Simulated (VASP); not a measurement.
Runs of VASP 6.6.1 on CaMg. The structure is hexagonal, space group P-6m2 (No. 187). Conventional cell: a = 3.668 Å, b = 3.668 Å, c = 5.622 Å, α = 90.00°, β = 90.00°, γ = 120.00°. Ca (site symmetry -6m2) is surrounded by 6 Mg at 3.52 Å and 6 Ca at 3.67 Å. Mg (site symmetry -6m2) has 6 Ca at 3.52 Å and 6 Mg at 3.67 Å as nearest neighbours. The cell comes from a database or a generator and needn't be the stable form of this composition.

| task | level | cell | k mesh | cutoff (eV) | smearing | gap on the mesh (eV) | pressure (GPa) | relaxed volume (Å³/atom) |
| --- | --- | --- | --- | --- | --- | --- | --- | --- |
| single point | r2SCAN | as given | 8 × 8 × 5 | 520 | fermi-dirac 0.05 eV | none | 0.2 | - |
| relaxation of cell and atoms | r2SCAN+D4 | relaxed | 8 × 8 × 5 | 600 | methfessel-paxton 0.1 eV | none | 0.0 | 32.84 |
| relaxation of the atoms | r2SCAN | atoms relaxed from: atoms moved at random, drawn with an rms of 0.05 Å | 6 × 6 × 4 | 520 | methfessel-paxton 0.1 eV | none | 0.1 | - |
| relaxation of cell and atoms | r2SCAN | relaxed | 8 × 8 × 5 | 600 | methfessel-paxton 0.1 eV | none | 0.0 | (a) |
| relaxation of cell and atoms | LAK | relaxed | 8 × 8 × 5 | 600 | methfessel-paxton 0.1 eV | none | 0.0 | 33.27 |

Alike in all rows: potentials or basis VASP PAW PBE potentials, release 64 (Ca_sv, Mg); no spin polarisation.

Fill in the values left out.

(a) 33.10.

Caveats: the PAW data sets were made with another functional, which shifts forces and pressure a little; pairwise dispersion overbinds metals, which lowers pressure and volume (some runs).

A gap of «none» marks a metal or a gap under the smearing width.

Wall time of the runs with 2 atoms in the input: r2SCAN single point, 78 s; r2SCAN+D4 cell relaxation, 3.7 min; r2SCAN cell relaxation, 4.1 min; r2SCAN relaxation, 4.9 min; LAK cell relaxation, 5.7 min. They ran on one MPI rank of Intel Xeon Platinum 8488C (Sapphire Rapids). Launch command: `mpirun -np 1 vasp_std > vasp.out`. This isn't a like-for-like benchmark. The hosts were shared with other jobs.
